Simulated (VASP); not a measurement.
# BaFe2S3: structure and properties in VASP

How well does r2SCAN + rVV10 reproduce what experiment finds for BaFe2S3? The cell is relaxed first, and properties follow on it. The steps: relaxing cell and atoms (r2SCAN + rVV10), second relaxation, density, ELF and potential (r2SCAN + rVV10), band structure (r2SCAN + rVV10), density of states (r2SCAN + rVV10) and zone-centre phonons (r2SCAN + rVV10). The start is a cell from a database of measured crystal structures.

Program: VASP 6.6.1. Level of theory: r2SCAN with rVV10, spin-polarised from a ferromagnetic start; plane waves and PAW (Ba_sv, Fe, S). Results are calculated unless marked as measured.

**What experiment says.**

“Pressure-induced Superconductivity in the Iron-based Ladder Material BaFe2S3” (2015, arxiv:1507.05864) reports for BaFe2S3, orthorhombic ladder structure, by neutron powder diffraction, Rietveld (crushed crystals, sample 1): lattice constant a (a (rung direction)) 8.787 ± 0.001 Å at 295 K; lattice constant b (b (interlayer direction)) 11.225 ± 0.001 Å at 295 K; lattice constant c (c (leg direction)) 5.288 ± 0.001 Å at 295 K; moment of Fe (ordered moment per Fe, stripe-type order) 1.2 ± 0.06 μB at 4 K.

Most raw output is cut from this account.

**1. The starting structure**

Before any relaxation, the start is as follows. The structure is orthorhombic, space group Cmcm (No. 63). Conventional cell: a = 8.784 Å, b = 11.219 Å, c = 5.286 Å, α = 90.00°, β = 90.00°, γ = 90.00°. Ba has 10 S at 3.29 to 3.92 Å and 4 Fe at 3.92 Å nearest. Nearest to Fe lie 4 S at 2.27 to 2.29 Å. S has 2 Fe at 2.27 Å and 4 Ba at 3.29 to 3.92 Å nearest. S has 4 Fe at 2.29 Å and 2 Ba at 3.46 Å nearest. Farther neighbours and most contacts between anions are not listed.

**2. Relaxing cell and atoms (r2SCAN + rVV10)**

Properties are meant for the cell that this level of theory prefers, so cell and atoms are relaxed first (ISIF = 3) until forces and stress are small; EDIFFG sets the threshold. r2SCAN adds the kinetic-energy density, costs more than a GGA and is run with LASPH. LUSE_VDW switches on a nonlocal correlation term for dispersion.

Input file INCAR:

```
SYSTEM = BaFe2S3
PREC = Accurate
ENCUT = 400
EDIFF = 1E-06
NELM = 100
ISMEAR = 0
SIGMA = 0.05
LREAL = .FALSE.
ALGO = Normal
METAGGA = R2SCAN
LUSE_VDW = .TRUE.
IVDW_NL = 2
BPARAM = 11.95
CPARAM = 0.0093
LASPH = .TRUE.
NBANDS = 69
ISPIN = 2
MAGMOM = 0 0 3 3 3 3 0 0 0 0 0 0
LMAXMIX = 4
LORBIT = 11
LWAVE = .FALSE.
LCHARG = .FALSE.
KPAR = 4
NCORE = 2
IBRION = 2
NSW = 60
ISIF = 3
EDIFFG = -0.01
```

Input file POSCAR:

```
BaFe2S3
1.0
    4.3917500000     -5.6095000000      0.0000000000
    4.3917500000      5.6095000000      0.0000000000
    0.0000000000      0.0000000000      5.2860000000
Ba Fe S
2 4 6
Direct
    0.3141000000      0.6859000000      0.2500000000
    0.6859000000      0.3141000000      0.7500000000
    0.8464000000      0.8464000000      0.0000000000
    0.1536000000      0.1536000000      0.5000000000
    0.1536000000      0.1536000000      0.0000000000
    0.8464000000      0.8464000000      0.5000000000
    0.8306000000      0.5842000000      0.2500000000
    0.1694000000      0.4158000000      0.7500000000
    0.5842000000      0.8306000000      0.7500000000
    0.4158000000      0.1694000000      0.2500000000
    0.8853000000      0.1147000000      0.2500000000
    0.1147000000      0.8853000000      0.7500000000
```

Input file KPOINTS:

```
Automatic mesh
0
Gamma
3 3 4
0 0 0
```

The projector-augmented-wave data sets are Ba_sv, Fe and S (PBE family, release 64).

On the command line:

```bash
$ mpirun -np 8 vasp_std
```

It took 27 min on 8 MPI ranks of Intel Xeon 6975P-C (Granite Rapids), shared host; peak memory 4 GiB.

The magnetic state follows from one typed start and may not be the lowest. Experiment finds antiferromagnetic order in this phase (below 119 K, arxiv:1507.05864), so this ferromagnetic run describes another state. The k-mesh is coarse for a metal. Harder data sets than Ba_sv exist (the GW ones), and pressures, volumes and forces can shift noticeably with them. The PAW data sets were made with PBE, which is usual practice but a small mismatch for other functionals. The run keeps the 8 symmetry operations of its start, so it cannot find a distortion of lower symmetry.

Step by step (22 of 24):

```csv
step,energy less that of the first step (eV),largest force (eV/Å),pressure (GPa),volume (Å³)
1,0.0000,1.4708,2.87,260.45
2,-0.1458,0.4312,-1.84,275.36
3,-0.1738,0.3882,-0.58,271.06
4,-0.2079,0.2120,-0.25,269.60
5,-0.2237,0.3942,0.14,267.92
6,-0.2580,0.3823,0.01,267.60
8,-0.3418,0.1883,-0.16,264.09
9,-0.3421,0.1718,-0.07,263.80
10,-0.3466,0.1164,0.00,263.84
11,-0.3506,0.0782,0.13,263.90
12,-0.3508,0.0923,0.17,263.92
13,-0.3526,0.0700,-0.01,264.55
14,-0.3532,0.0666,-0.19,265.23
15,-0.3547,0.0834,-0.08,264.94
16,-0.3556,0.1298,0.05,264.55
17,-0.3576,0.0847,0.01,264.54
19,-0.3597,0.0387,-0.07,264.50
20,-0.3605,0.0243,0.00,264.06
21,-0.3606,0.0183,0.06,263.79
22,-0.3608,0.0173,-0.05,264.03
23,-0.3608,0.0169,-0.05,264.04
24,-0.3610,0.0082,-0.01,263.89
```

```csv
"conventional cell, symmetrised",before,after,change
a (Å),8.784,8.782,-0.0 %
b (Å),11.219,11.314,+0.8 %
c (Å),5.286,5.312,+0.5 %
volume (Å³/atom),21.70,21.99,+1.3 %
```

The atoms that moved most (Å, as changes of fractional coordinates times the final cell):

```csv
atom,dx,dy,dz,length
S11,0.000,0.187,0.000,0.187
S12,0.000,-0.187,0.000,0.187
Fe4,-0.103,0.000,0.000,0.103
Fe5,-0.103,0.000,0.000,0.103
Fe6,0.103,0.000,0.000,0.103
Fe3,0.103,0.000,0.000,0.103
S8,-0.021,-0.068,0.000,0.071
S10,-0.021,0.068,0.000,0.071
```

Final coordinates:

```xyz
12
Lattice="4.3911 -5.6568 0.0000 4.3911 5.6568 0.0000 0.0000 0.0000 5.3119" Properties=species:S:1:pos:R:3 pbc="T T T"
Ba    4.3911    2.0910    1.3280
Ba    4.3911   -2.0910    3.9839
Fe    7.5365    0.0000    0.0000
Fe    1.2457    0.0000    2.6559
Fe    1.2457    0.0000    0.0000
Fe    7.5365    0.0000    2.6559
S     6.2336   -1.3261    1.3280
S     2.5487    1.3261    3.9839
S     6.2336    1.3261    3.9839
S     2.5487   -1.3261    1.3280
S     4.3911   -4.1716    1.3280
S     4.3911    4.1716    3.9839
```

This step gave:

* electrons: 88
* bands: 69
* irreducible k-points: 12
* symmetry operations: 8
* free energy (TOTEN): -170.1825 eV
* energy at zero smearing: -170.1808 eV
* Fermi energy: 3.743 eV
* pressure: -0.008250 GPa
* moment of the cell, from the last line of the log: 15.05 μB
* metallic: yes
* SCF cycles over all ionic steps: 225

Spin moment in the PAW sphere by atom:

```csv
atom,spin moment in the PAW sphere (μB)
Ba1,0.03
Ba2,0.03
Fe3,3.25
Fe4,3.25
Fe5,3.25
Fe6,3.25
S7,0.18
S8,0.18
S9,0.18
S10,0.18
S11,0.16
S12,0.16
```

It ends with a largest force of 0.008 eV/Å and a pressure of -0.01 GPa. The volume lies +1.3 % from that of the database's start.

**3. Second relaxation**

A relaxation keeps the plane waves of the cell it began with, so it is repeated from the new cell, on a basis made for it.

INCAR is that of step 2.

Input file POSCAR:

```
BaFe2S3
1.0
    4.3911239071     -5.6567601445      0.0000000000
    4.3911239071      5.6567601445      0.0000000000
    0.0000000000      0.0000000000      5.3118836455
Ba Fe S
2 4 6
Direct
    0.3151726136      0.6848273864      0.2500000000
    0.6848273864      0.3151726136      0.7500000000
    0.8581544989      0.8581544989      0.0000000000
    0.1418455011      0.1418455011      0.5000000000
    0.1418455011      0.1418455011      0.0000000000
    0.8581544989      0.8581544989      0.5000000000
    0.8270045906      0.5925842256      0.2500000000
    0.1729954094      0.4074157744      0.7500000000
    0.5925842256      0.8270045906      0.7500000000
    0.4074157744      0.1729954094      0.2500000000
    0.8687308052      0.1312691948      0.2500000000
    0.1312691948      0.8687308052      0.7500000000
```

KPOINTS is that of step 2.

On the command line:

```bash
$ mpirun -np 8 vasp_std
```

Run time: 1.9 min. Hardware: 8 MPI ranks; peak memory 3.9 GiB; 15 min of CPU time.

Little changed from the start: no atom moved by 0.005 Å and no cell edge by 0.1 %.

Numbers from this step:

| Property | Result |
| --- | --- |
| free energy (TOTEN) | -170.1853 eV |
| energy at zero smearing | -170.1837 eV |
| pressure | 0.001862 GPa |
| SCF cycles over all ionic steps | 20 |

It ends with a largest force of 0.008 eV/Å and a pressure of 0.00 GPa. The volume moved by under 0.01 %: the run met its threshold at the first step.

**4. Density, ELF and potential (r2SCAN + rVV10)**

The relaxed cell gets a fresh self-consistent run, on a basis set for its own volume, to fix the density and to check the remaining stress.

Edit INCAR of step 3 so:

```diff
@@ -21,8 +21,6 @@
 LWAVE = .FALSE.
-LCHARG = .FALSE.
-KPAR = 4
+LCHARG = .TRUE.
 NCORE = 2
-IBRION = 2
-NSW = 60
-ISIF = 3
-EDIFFG = -0.01
+ISIF = 2
+LELF = .TRUE.
+LVHAR = .TRUE.
```

POSCAR is that of step 3.

KPOINTS is that of step 3.

On the command line:

```bash
$ mpirun -np 8 vasp_std
```

The job ended after 92 s (8 MPI ranks; peak memory 1.8 GiB).

With spin, VASP writes an ELF for each channel.

This step gave:

- SCF cycles: 20
- bands: 72
- pressure: -0.004767 GPa

Valence electrons inside each PAW sphere by angular momentum. Sphere charges, by row:

```csv
atom,s (e),p (e),d (e),tot (e)
Ba1,2.004,5.618,0.197,7.819
Ba2,2.004,5.618,0.197,7.819
Fe3,0.402,0.53,6.137,7.069
Fe4,0.402,0.53,6.137,7.069
Fe5,0.402,0.53,6.137,7.069
Fe6,0.402,0.53,6.137,7.069
S7,1.32,2.431,0,3.75
S8,1.32,2.431,0,3.75
S9,1.32,2.431,0,3.75
S10,1.32,2.431,0,3.75
S11,1.324,2.411,0,3.735
S12,1.324,2.411,0,3.735
```

Spin density in the ab plane of the conventional cell at fractional z = 0.250, with atoms of Ba and S within 0.2 Å of it.

Ten even steps from '0' (-1.80 × 1e-2 e/Å³) to '9' (8.77 × 1e-2 e/Å³), each cell a mean:
```
0010000233221222331000110
0011002587422235863100110
0111243057422235721421110
1111379644322223458942111
1112357742211122368642111
1111233322222222233322111
2111122222233322222221111
2111111122454553211111112
1111111112440253111111111
1111111111234431111111111
1111111210023310012111111
1111111110000000011111111
1223320000100011000133222
2247852001100011001378532
2247503411110011124127532
2234469731111111259854322
1122477532111111246863221
2222233321111111223332222
3322222211112111122222223
4542211111112211111112355
0442111111111111111111352
4321111111111111111111134
3200121111111111111210013
0000111111111111111110000
```
Columns run along a (8.8 Å), rows up along b (11.3 Å), edges of the conventional cell, whose origin can differ from the input's. Atoms in or near the plane, at fractional coordinates: Ba at (0.00, 0.68), Ba at (0.50, 0.18), S at (0.21, 0.38), S at (0.71, 0.88), S at (0.29, 0.88), S at (0.79, 0.38), S at (0.00, 0.13), S at (0.50, 0.63).

ELF of up spins in the ab plane of the conventional cell at fractional z = 0.250, with atoms of Ba and S within 0.2 Å of it. It is the smooth field of the valence electrons, not physical close to the nuclei.

Ten even steps from '_' (0.02) to '@' (0.88), each cell a mean:
```
......::--++##%%%%%%**::__..++%%%%%%%%**==::......
__....--**%%%%##@@@@@@++__::##@@@@%%##%%##==::..__
____..++%%%%**==##@@@@++__::%%@@%%++==%%%%**--..__
____..++%%@@%%##%%@@%%==__..**@@@@##%%@@@@##::____
==--..::**@@@@@@@@##==..____::**%%@@@@@@%%==..::==
@@@@**::..++####++::..::--::....--**##**--..==%%@@
%%@@@@**..__....__::++%%@@@@##--..__....__--%%@@%%
++%%@@%%::______::**@@@@@@@@@@%%==..______++@@@@**
%%@@@@##..____..--##@@##==**@@%%++::______==@@@@@@
@@@@**::______..--**%%%%**##%%%%==::______..==%%@@
--::..____......::--**##%%%%##==::......______..--
____..--====--::....::--====--::..::::--====::____
__--**%%%%%%##++--::............::==**%%%%%%%%++..
__++@@@@@@##%%%%**--....____..::==##%%##%%@@@@##::
__++@@@@##--**%%%%++..______..--**%%%%==++%%@@%%::
__==%%@@%%##%%@@%%==..________::##@@@@####@@@@**..
__..==##@@@@@@@@**::..--====::..==%%@@@@@@%%**::__
--::..::++####++..::**@@@@@@%%==..--**##**--....::
@@%%++::__....__..**@@@@%%%%@@%%--__....__..--##@@
@@@@@@**::______::%%@@%%++**@@@@++______..==%%@@@@
==##@@##--..____..##@@@@%%@@@@%%==______::**%%@@**
**%%%%**--..______::**@@@@@@%%==..______::==%%%%##
%%##**--::......____..::==--..______......::==##%%
==--::....::--====--..________::====--::::..::--==
```
Columns run along a (8.8 Å), rows up along b (11.3 Å), edges of the conventional cell, whose origin can differ from the input's. Atoms in or near the plane, at fractional coordinates: Ba at (0.00, 0.68), Ba at (0.50, 0.18), S at (0.21, 0.38), S at (0.71, 0.88), S at (0.29, 0.88), S at (0.79, 0.38), S at (0.00, 0.13), S at (0.50, 0.63).

Electrostatic potential energy in the ab plane of the conventional cell at fractional z = 0.250, with atoms of Ba and S within 0.2 Å of it. With pseudopotentials it is smooth inside the atoms' cores, unlike the true potential.

Values in eV, 13 rows by 16 columns, each cell a mean:
```
  3   1   0  -6 -26 -17   1   4   4   3 -10 -27 -12  -1   1   2
  3   3   1 -29 -82 -68  -8   4   4  -1 -49 -84 -51  -2   3   3
 -6  -2   1  -2 -15  -9   2   4   4   3  -5 -16  -5   1  -1  -5
-25 -15  -4   2   4   4   3  -4  -7   1   4   4   3  -2 -11 -22
-25 -15  -5   1   3   3 -10 -68 -78 -25   2   4   2  -2 -11 -22
 -6  -3   1   3   2   1  -3 -29 -36  -9   1   2   3   2  -1  -5
  3   3   2  -1   0  -1   0   1   2   0  -1   0  -1   1   3   3
  4   0 -36 -68 -38  -1   2   3   3   2   1 -21 -66 -52  -5   4
  4   1 -29 -57 -30   0   2   0   0   2   2 -16 -55 -42  -4   4
  3   4   3   2   2   0  -6 -13 -15  -9  -1   2   2   3   4   3
-43 -10   3   4   2  -3 -13 -27 -30 -17  -6   1   4   4  -3 -35
-73 -23   1   3   2   0  -7 -13 -15  -9  -2   2   3   2 -10 -63
 -5  -1   0   1   3   3   2   0   0   1   3   3   2   0  -1  -3
```
Columns run along a (8.8 Å; values clipped at the 3rd and 97th percentile), rows up along b (11.3 Å), edges of the conventional cell, whose origin can differ from the input's. Atoms in or near the plane, at fractional coordinates: Ba at (0.00, 0.68), Ba at (0.50, 0.18), S at (0.21, 0.38), S at (0.71, 0.88), S at (0.29, 0.88), S at (0.79, 0.38), S at (0.00, 0.13), S at (0.50, 0.63).

In this run the pressure is 0.00 GPa, small enough to go on.

[end of part 1 of 2]

[Lines on the potential files, build, host, timing and source positions are cut from VASP's logs without a mark.]

[Logs are printed without paths, hosts, clocks, repeated set-up lines and the standing remarks that a program may print on its own settings, such as how far it seeks lower states.]

[Hosts, paths, dates, database ids (printed as entryN), source tags and the programs' standing remarks are cut or masked in the printed files.]

[A measured line is paired with the nearest computed mode of its activity, which favours agreement.]

[In band tables of VASP the shares of atoms and orbitals are scaled to a sum of 1 inside the atoms' spheres.]
